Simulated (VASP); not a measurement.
# LiSi15C15 (a cell with a defect) in VASP: notebook

LiSi15C15 (a cell with a defect) is run at these levels: PBE; tasks: single point.

Everything below comes from runs of VASP 6.6.1. Logs are shortened: lines on timing, memory, paths and dates and some standing lists are left out, and cuts for length are marked.

## 1. The cell of the first run

The cell holds a defect, 31 atoms: a = 6.188 Å, b = 6.188 Å, c = 10.129 Å, α = 90.00°, β = 90.00°, γ = 120.00°.

## 2. Single point, PBE, collinear spin

INCAR

```
PREC = Accurate ; ENCUT = 650
EDIFF = 1E-6 ; ISMEAR = 0
SIGMA = 0.01 ; LREAL = Auto
LASPH = True ; NELM = 200
ALGO = Normal ; ISIF = 2
LWAVE = False ; LCHARG = False
ISPIN = 2 ; MAGMOM = 0 -0.01 0 0 0.02 0 0 0 0 0 0 0 0 0 0 0.04 0 0.15 0.02 0.01 0.01 0.1 0.01 0 0 0 0 0.03 0 0.23 0.02
LORBIT = 11 ; NUPDOWN = 1.0
GGA = PE ; NBANDS = 86
GGA_COMPAT = False
```

KPOINTS

```
Automatic mesh
0
Gamma
  1 1 1
  0.25 0.25 0.25
```

POSCAR

```
LiSi15C15
1.0
    6.1879230300      0.0000000600      0.0000000000
   -3.0939615600      5.3588985100      0.0000000000
    0.0000000000      0.0000000000     10.1287833600
Si Li C
15 1 15
Direct
    0.3333333300      0.1666666700      0.9378448600
    0.0000000000      0.0000000000      0.6879001300
    0.0000000000      0.0000000000      0.1879001300
    0.3333333300      0.6666666700      0.9378448600
    0.1666666700      0.8333333300      0.4378448600
    0.0000000000      0.5000000000      0.6879001300
    0.0000000000      0.5000000000      0.1879001300
    0.8333333300      0.1666666700      0.9378448600
    0.6666666700      0.3333333300      0.4378448600
    0.5000000000      0.0000000000      0.6879001300
    0.5000000000      0.0000000000      0.1879001300
    0.8333333300      0.6666666700      0.9378448600
    0.6666666700      0.8333333300      0.4378448600
    0.5000000000      0.5000000000      0.6879001300
    0.5000000000      0.5000000000      0.1879001300
    0.1666666700      0.3333333300      0.4378448600
    0.3333333300      0.1666666700      0.7498071200
    0.1666666700      0.3333333300      0.2498071200
    0.0000000000      0.0000000000      0.0004468900
    0.3333333300      0.6666666700      0.7498071200
    0.1666666700      0.8333333300      0.2498071200
    0.0000000000      0.5000000000      0.5004468900
    0.0000000000      0.5000000000      0.0004468900
    0.8333333300      0.1666666700      0.7498071200
    0.6666666700      0.3333333300      0.2498071200
    0.5000000000      0.0000000000      0.5004468900
    0.5000000000      0.0000000000      0.0004468900
    0.8333333300      0.6666666700      0.7498071200
    0.6666666700      0.8333333300      0.2498071200
    0.5000000000      0.5000000000      0.5004468900
    0.5000000000      0.5000000000      0.0004468900
```

Potentials or basis: VASP PAW PBE potentials, release 64 (Si, Li_sv, C).

Command:

```
cat potpaw_PBE.64/Si/POTCAR potpaw_PBE.64/Li_sv/POTCAR potpaw_PBE.64/C/POTCAR > POTCAR
mpirun -np 1 vasp_std > vasp.out
```

OUTCAR:

```text
PREC = Accurate
   ENCUT = 650
   EDIFF = 1E-6
   ISMEAR = 0
   LREAL = Auto
   LASPH = True
   NELM = 200
   ISIF = 2
   ISPIN = 2
   LORBIT = 11
   NUPDOWN = 1.0
   GGA = PE

 ion  position               nearest neighbor table
   1  0.333  0.167  0.938-  31 1.90  19 1.90  27 1.90  17 1.90   4 3.09   4 3.09   8 3.09   8 3.09
                            12 3.09  12 3.09  14 3.10   2 3.10  10 3.10  15 3.10   3 3.10  11 3.10
   2  0.000  0.000  0.688-  28 1.89  17 1.89  24 1.89   6 3.09   6 3.09  10 3.09  10 3.09  14 3.09
                            14 3.09  12 3.10   1 3.10   8 3.10  13 3.10   5 3.10
   3  0.000  0.000  0.188-  18 1.89  29 1.89  21 1.89  19 1.90   7 3.09   7 3.09  11 3.09  11 3.09
                            15 3.09  15 3.09  13 3.10   5 3.10  12 3.10   1 3.10   8 3.10
   4  0.333  0.667  0.938-  27 1.90  23 1.90  31 1.90  20 1.90   1 3.09   1 3.09  12 3.09  12 3.09
                             8 3.09   8 3.09  10 3.10   6 3.10  14 3.10  11 3.10   7 3.10  15 3.10
   5  0.167  0.833  0.438-  22 1.90  26 1.90  21 1.90  13 3.09  13 3.09   9 3.09   9 3.09   7 3.10
                            11 3.10   3 3.10   6 3.10  10 3.10   2 3.10
   6  0.000  0.500  0.688-  24 1.89  20 1.89  28 1.89  22 1.90   2 3.09   2 3.09  14 3.09  14 3.09
                            10 3.09  10 3.09   8 3.10   4 3.10  12 3.10   5 3.10   9 3.10
   7  0.000  0.500  0.188-  21 1.89  25 1.89  18 1.89  23 1.90   3 3.09   3 3.09  15 3.09  15 3.09
                            11 3.09  11 3.09   5 3.10   9 3.10   8 3.10   4 3.10  12 3.10
   8  0.833  0.167  0.938-  23 1.90  27 1.90  19 1.90  24 1.90  12 3.09  12 3.09   1 3.09   1 3.09
                             4 3.09   4 3.09   6 3.10  10 3.10   2 3.10   7 3.10  11 3.10   3 3.10
   9  0.667  0.333  0.438-  26 1.90  22 1.90  30 1.90  25 1.90  13 3.09  13 3.09   5 3.09   5 3.09
                            11 3.10   7 3.10  15 3.10  10 3.10   6 3.10  14 3.10
  10  0.500  0.000  0.688-  20 1.89  24 1.89  17 1.89  26 1.90  14 3.09  14 3.09   2 3.09   2 3.09
                             6 3.09   6 3.09   4 3.10   8 3.10   1 3.10   9 3.10   5 3.10  13 3.10
  11  0.500  0.000  0.188-  25 1.89  21 1.89  29 1.89  27 1.90  15 3.09  15 3.09   3 3.09   3 3.09
                             7 3.09   7 3.09   9 3.10   5 3.10  13 3.10   4 3.10   8 3.10   1 3.10
  12  0.833  0.667  0.938-  19 1.90  31 1.90  23 1.90  28 1.90   8 3.09   8 3.09   4 3.09   4 3.09
                             1 3.09   1 3.09   2 3.10  14 3.10   6 3.10   3 3.10  15 3.10   7 3.10
  13  0.667  0.833  0.438-  30 1.90  26 1.90  29 1.90   9 3.09   9 3.09   5 3.09   5 3.09  15 3.10
                             3 3.10  11 3.10  14 3.10   2 3.10  10 3.10
  14  0.500  0.500  0.688-  17 1.89  28 1.89  20 1.89  30 1.90  10 3.09  10 3.09   6 3.09   6 3.09
                             2 3.09   2 3.09   1 3.10  12 3.10   4 3.10  13 3.10   9 3.10
  15  0.500  0.500  0.188-  29 1.89  18 1.89  25 1.89  31 1.90  11 3.09  11 3.09   7 3.09   7 3.09
                             3 3.09   3 3.09  13 3.10   9 3.10   1 3.10  12 3.10   4 3.10
  16  0.167  0.333  0.438-  30 1.90  22 1.90  18 1.90
  17  0.333  0.167  0.750-  14 1.89   2 1.89  10 1.89   1 1.90
  18  0.167  0.333  0.250-   3 1.89  15 1.89   7 1.89  16 1.90
  19  0.000  0.000  0.000-  12 1.90   1 1.90   8 1.90   3 1.90
  20  0.333  0.667  0.750-  10 1.89   6 1.89  14 1.89   4 1.90
  21  0.167  0.833  0.250-   7 1.89  11 1.89   3 1.89   5 1.90
  22  0.000  0.500  0.500-   5 1.90   9 1.90  16 1.90   6 1.90
  23  0.000  0.500  0.000-   8 1.90   4 1.90  12 1.90   7 1.90
  24  0.833  0.167  0.750-   6 1.89  10 1.89   2 1.89   8 1.90
  25  0.667  0.333  0.250-  11 1.89   7 1.89  15 1.89   9 1.90
  26  0.500  0.000  0.500-   9 1.90   5 1.90  13 1.90  10 1.90
  27  0.500  0.000  0.000-   4 1.90   8 1.90   1 1.90  11 1.90
  28  0.833  0.667  0.750-   2 1.89  14 1.89   6 1.89  12 1.90
  29  0.667  0.833  0.250-  15 1.89   3 1.89  11 1.89  13 1.90
  30  0.500  0.500  0.500-  13 1.90  16 1.90   9 1.90  14 1.90
  31  0.500  0.500  0.000-   1 1.90  12 1.90   4 1.90  15 1.90

  LATTYP: Found a hexagonal cell.
 ALAT       =     6.1879230300
 C/A-ratio  =     1.6368631786

  Lattice vectors:

 A1 = (   6.1879230300,   0.0000000600,   0.0000000000)
 A2 = (  -3.0939615600,   5.3588985100,   0.0000000000)
 A3 = (   0.0000000000,   0.0000000000,  10.1287833600)

Analysis of symmetry for initial positions (statically):
=====================================================================
 Subroutine PRICEL returns:
 Original cell was already a primitive cell.

 Routine SETGRP: Setting up the symmetry group for a
 hexagonal supercell.

 Subroutine GETGRP returns: Found  2 space group operations
 (whereof  2 operations were pure point group operations)
 out of a pool of 24 trial point group operations.

The static configuration has the point symmetry C_1h.

Analysis of symmetry for dynamics (positions and initial velocities):
=====================================================================
 Subroutine PRICEL returns:
 Original cell was already a primitive cell.

 Routine SETGRP: Setting up the symmetry group for a
 hexagonal supercell.

 Subroutine GETGRP returns: Found  2 space group operations
 (whereof  2 operations were pure point group operations)
 out of a pool of 24 trial point group operations.

The dynamic configuration has the point symmetry C_1h.

[... 141 lines left out ...]
 SYSTEM =  unknown system
   PREC   = accura    normal or accurate (medium, high low for compatibility)
   ISTART =      0    job   : 0-new  1-cont  2-samecut
   ICHARG =      2    charge: 1-file 2-atom 10-const
   ISPIN  =      2    spin polarized calculation?
   LNONCOLLINEAR =      F non collinear calculations
   LSORBIT =      F    spin-orbit coupling
   LASPH  =      T    aspherical Exc in radial PAW
   ENCUT  =  650.0 eV  47.77 Ry    6.91 a.u.  12.86 12.86 21.06*2*pi/ulx,y,z
   NELM   =    200;   NELMIN=  2; NELMDL= -5     # of ELM steps
   EDIFF  = 0.1E-05   stopping-criterion for ELM
   LREAL  =      T    real-space projection
   EDIFFG = 0.1E-04   stopping-criterion for IOM
   NSW    =      0    number of steps for IOM
   IBRION =     -1    ionic relax: 0-MD 1-quasi-New 2-CG
   NFREE  =      0    steps in history (QN), initial steepest desc. (CG)
   ISIF   =      2    stress and relaxation
   ISYM   =      2    0-nonsym 1-usesym 2-fastsym
   POTIM  = 0.5000    time-step for ionic-motion
   TEBEG  =    0.0;   TEEND  =   0.0 temperature during run
   PSTRESS=    0.0 pullay stress
   NELECT =     123.0000    total number of electrons
   NUPDOWN=       1.0000    fix difference up-down
   EMIN   =  10.00;   EMAX   =-10.00  energy-range for DOS
   EFERMI =   0.00;   METHOD = LEGACY
   ISMEAR =     0;   SIGMA  =   0.01  broadening in eV -4-tet -1-fermi 0-gaus
   EFERMI_NEDOS =   21; number of points for ismear=-14 and -15
   IALGO  =     38    algorithm
   IMIX   =      4    mixing-type and parameters
     AMIX     =   0.40;   BMIX     =  1.00
     AMIX_MAG =   1.60;   BMIX_MAG =  1.00
  volume/ion in A,a.u.               =      10.83        73.12
  Fermi-wavevector in a.u.,A,eV,Ry     =   1.171253  2.213347 18.664922  1.371833
  Thomas-Fermi vector in A             =   2.307699
   LORBIT       =     11    0 simple, 1 ext, 2 COOP (PROOUT), +10 PAW based schemes
   GGA     = PE    functional components
   LHFCALC =     F    Hartree Fock is set to
   AEXX    =    0.0000 exact exchange contribution
   IVDW    =     0    specifies the selected vdW correction
   LEPSILON=     F    determine dielectric tensor
   LRPA    =     F    only Hartree local field effects (RPA)
 spin polarized calculation
 Gauss-broadening in eV      SIGMA  =   0.01
  energy-cutoff  :      650.00
  volume of cell :      335.88
 maximum number of plane-waves:     12636
 NGX is ok and might be reduce to    54
   NGX = 25   NGY = 25   NGZ = 43

 number of electron     123.0000011 magnetization       0.9999069

 Free energy of the ion-electron system (eV)
  ---------------------------------------------------
  ext. energy  EPLUGINS =         0.00000000
  ---------------------------------------------------
  free energy    TOTEN  =      -227.12734959 eV

  energy without entropy =     -227.12734954  energy(sigma->0) =     -227.12734956

 E-fermi :   7.5773     XC(G=0): -11.0859

 val. band max:        7.5449949800   @ k =   0.2500   0.5000   0.2500
 cond. band min:       7.6095734177   @ k =   0.5000   0.2500   0.2500
 fundamental gap:      0.0645784378
 Fermi energy:         7.4734686630

 spin component 1

 k-point     1 :       0.2500    0.2500    0.2500
  band No.  band energies     occupation
      1     -35.9210      1.00000
      2      -7.0669      1.00000
      3      -6.3471      1.00000
      4      -6.0870      1.00000
      5      -6.0060      1.00000
      6      -5.4844      1.00000
[... 445 lines left out ...]
     72      12.6420      0.00000
     73      12.9038      0.00000
 Fermi energy:         7.5772851707

 spin component 2

 k-point     1 :       0.2500    0.2500    0.2500
  band No.  band energies     occupation
      1     -35.8804      1.00000
      2      -7.0474      1.00000
      3      -6.3290      1.00000
      4      -6.0680      1.00000
      5      -5.9762      1.00000
      6      -5.4626      1.00000
[... 445 lines left out ...]
     72      12.6565      0.00000
     73      12.9236      0.00000
 [bands above 73 left out]

------------------------ aborting loop because EDIFF is reached ----------------------------------------

  FORCE on cell =-STRESS in cart. coord.  units (eV):
  Direction    XX          YY          ZZ          XY          YZ          ZX
  --------------------------------------------------------------------------------------
  -------------------------------------------------------------------------------------
  Total       -3.8672170     -7.3328466      0.5979673      0.0000799      0.1947635      0.0000412
  in kB      -18.4472401    -34.9788447      2.8523992      0.0003812      0.9290528      0.0001966
  external PRESSURE =     -16.8578952 kB  Pullay stress =       0.0000000 kB

 VOLUME and BASIS-vectors are now :
 -----------------------------------------------------------------------------
  energy-cutoff  :      650.00
  volume of cell :      335.88
      direct lattice vectors                 reciprocal lattice vectors
     6.187923030  0.000000060  0.000000000     0.161605112  0.093302757  0.000000000
    -3.093961560  5.358898510  0.000000000    -0.000000002  0.186605511  0.000000000
     0.000000000  0.000000000 10.128783360     0.000000000  0.000000000  0.098728541

 POSITION                                       TOTAL-FORCE (eV/Angst)
 -----------------------------------------------------------------------------------
      1.54698      0.89315      9.49923        -0.162467     -0.075728      0.166368
      0.00000      0.00000      6.96759        -0.000005     -0.436492     -0.038672
      0.00000      0.00000      1.90320         0.000001      0.709288      0.378834
     -0.00000      3.57260      9.49923         0.000001     -0.007729     -0.243536
     -1.54698      4.46575      4.43484         0.617654     -1.758741      0.253676
     -1.54698      2.67945      6.96759         0.366136      0.056083     -1.226431
[... 23 lines left out ...]
      1.54698      2.67945      5.06892         2.065087      1.312992      0.684479
      1.54698      2.67945      0.00453         0.050887      0.100952     -0.187197
 -----------------------------------------------------------------------------------
    total drift:                                0.000001      0.003079     -0.064286

  FREE ENERGIE OF THE ION-ELECTRON SYSTEM (eV)
  ---------------------------------------------------
  free  energy   TOTEN  =      -227.1273495910 eV

  energy  without entropy=     -227.1273495352  energy(sigma->0) =     -227.12734956

 total charge

# of ion       s       p       d       tot
------------------------------------------
    1        0.718   0.951   0.000   1.668
    2        0.743   0.878   0.000   1.621
    3        0.719   0.950   0.000   1.669
    4        0.717   0.957   0.000   1.674
    5        0.736   0.872   0.000   1.608
    6        0.717   0.950   0.000   1.668
[... 23 lines left out ...]
   30        0.871   1.576   0.000   2.447
   31        0.851   1.665   0.000   2.517
--------------------------------------------------
tot         25.707  38.841   0.000  64.548

 magnetization (x)

# of ion       s       p       d       tot
------------------------------------------
    1       -0.000  -0.000   0.000  -0.001
    2       -0.001   0.001   0.000   0.000
    3        0.000   0.001   0.000   0.001
    4       -0.000  -0.000   0.000  -0.001
    5        0.001   0.005   0.000   0.006
    6        0.000   0.003   0.000   0.004
[... 23 lines left out ...]
   30        0.007   0.091   0.000   0.098
   31        0.001   0.016   0.000   0.018
--------------------------------------------------
tot          0.033   0.494   0.000   0.528
```

Wall time 29 min (1 thread of Intel Xeon 6975P-C (Granite Rapids), shared host); peak memory 0.86 GiB.

Results:

* Free energy: -227.1273 eV
* Pressure: -1.7 GPa
* Largest force: 2.541 eV/Å
* Net moment: 1.00 μB per cell
* Site moments: Si -0.00, +0.00, +0.01 (each value once); Li +0.03; C +0.00, +0.19, +0.02, +0.01, +0.10 (each value once) μB
* Valence electrons inside the program's atomic spheres: Si 1.67, 1.62, 1.61, 1.66 (each value once); Li 2.17; C 2.51, 2.45, 2.52 (each value once)

Forces on the atoms (eV/Å):
```
Si  -0.162 -0.076  0.166
Si   0.000 -0.436 -0.039
Si   0.000  0.709  0.379
Si   0.000 -0.008 -0.244
Si   0.618 -1.759  0.254
Si   0.366  0.056 -1.226
Si   0.290 -0.639  0.835
Si   0.162 -0.076  0.166
Si   0.000  0.781  0.113
Si   0.000 -0.234 -0.345
Si   0.000  0.552  0.143
Si   0.000  0.151 -0.039
Si  -0.618 -1.759  0.254
Si  -0.366  0.056 -1.226
Si  -0.290 -0.639  0.835
Li   0.000 -0.782  0.619
C    0.046 -0.020 -0.208
C    0.000  0.042 -2.378
C    0.000 -0.036 -0.071
C    0.000  0.081  0.480
C   -0.376  0.286  0.146
C   -2.065  1.313  0.684
C   -0.051  0.101 -0.187
C   -0.046 -0.020 -0.208
C    0.000 -0.008 -0.201
C    0.000  0.588  0.412
C    0.000 -0.078  0.035
C    0.000  0.155  0.207
C    0.376  0.286  0.146
C    2.065  1.313  0.684
C    0.051  0.101 -0.187
```

Caveat: the k points lie up to 0.59 Å⁻¹ apart; the total moment is fixed, so each spin has its own Fermi level and the state may be an excited one.

## 3. Single point, PBE, collinear spin

INCAR

```
PREC     = Accurate       # precision mode
ENCUT    = 650            # plane-wave cutoff, eV
EDIFF    = 1E-6           # SCF threshold, eV
ISMEAR   = 0              # smearing method
SIGMA    = 0.01           # smearing width, eV
LREAL    = Auto         
LASPH    = T              # aspherical terms in the spheres
NELM     = 200            # most SCF steps
ALGO     = Normal         # electronic algorithm
ISIF     = 2              # what is computed and relaxed
LWAVE    = F              # write WAVECAR
LCHARG   = F              # write CHGCAR
ISPIN    = 2              # spin polarisation
MAGMOM   = 0 0.02 0 0 0.02 0 0 0 0.01 0 0 -0.01 0.01 0 0 0.02 0.01 -0.3 -0.03 0.02 0.01 0.29 -0.01 0.02 0.02 0 0.01 0.06 0.01 0.42 -0.04 # initial moments
LORBIT   = 11             # projections on sites
NUPDOWN  = 1.0            # fixed moment
GGA      = PE             # functional
NELECT   = 121.0        
NBANDS   = 86             # bands
GGA_COMPAT= F
```

KPOINTS is that of step 2.

POSCAR is that of step 2.

Potentials or basis: VASP PAW PBE potentials, release 64 (Si, Li_sv, C).

Command:

```
cat potpaw_PBE.64/Si/POTCAR potpaw_PBE.64/Li_sv/POTCAR potpaw_PBE.64/C/POTCAR > POTCAR
mpirun -np 1 vasp_std > vasp.out
```

Wall time 29 min (1 thread of Intel Xeon 6975P-C (Granite Rapids), shared host); peak memory 0.86 GiB.

The run converged. Its results:

```yaml
Free_energy: -241.4461 eV
Largest_force: 2.955 eV/Å
Net_moment: 1.00 μB per cell
Site_moments: Si +0.01, +0.04, +0.00, -0.00, -0.01 (each value once); Li +0.01; C +0.01, -0.22, -0.01, +0.02, +0.24, +0.04 (each value once) μB
Valence_electrons_inside_the_program's_atomic_spheres: Si 1.64, 1.59, 1.65, 1.58 (each value once); Li 2.15; C 2.49, 2.41, 2.50, 2.42 (each value once)
```

Forces in eV/Å, atoms in the order of the input:
```
Si  -0.121 -0.185  0.434
Si   0.000 -0.271  1.316
Si   0.000 -0.166  0.272
Si   0.000  0.099  0.034
Si   1.261 -1.585 -0.594
Si   0.686 -0.148 -0.249
Si  -0.428 -0.237  0.817
Si   0.121 -0.185  0.434
Si   0.000 -0.131 -0.653
Si   0.000 -0.216  0.061
Si   0.000  0.582  0.008
Si   0.000  0.096  0.493
Si  -1.261 -1.585 -0.594
Si  -0.686 -0.148 -0.249
Si   0.428 -0.237  0.817
Li   0.000 -0.965  0.546
C    0.027 -0.008 -0.838
C    0.000  0.216 -2.731
C    0.000  0.275 -0.135
C    0.000  0.041  0.012
C   -0.425  0.313  0.422
C   -2.258  1.717  0.828
C    0.204 -0.008 -0.344
C   -0.027 -0.008 -0.838
C    0.000  0.049 -0.056
C    0.000  0.692  0.490
C    0.000 -0.047 -0.100
C    0.000  0.029 -0.510
C    0.425  0.313  0.422
C    2.258  1.717  0.828
C   -0.204 -0.008 -0.344
```

Caveat: the k points lie up to 0.59 Å⁻¹ apart; the cell carries a net charge on a neutralising background, which shifts energy and pressure; the cell is charged against a uniform background, so pressure and absolute levels hang on convention; the total moment is fixed, so each spin has its own Fermi level and the state may be an excited one.
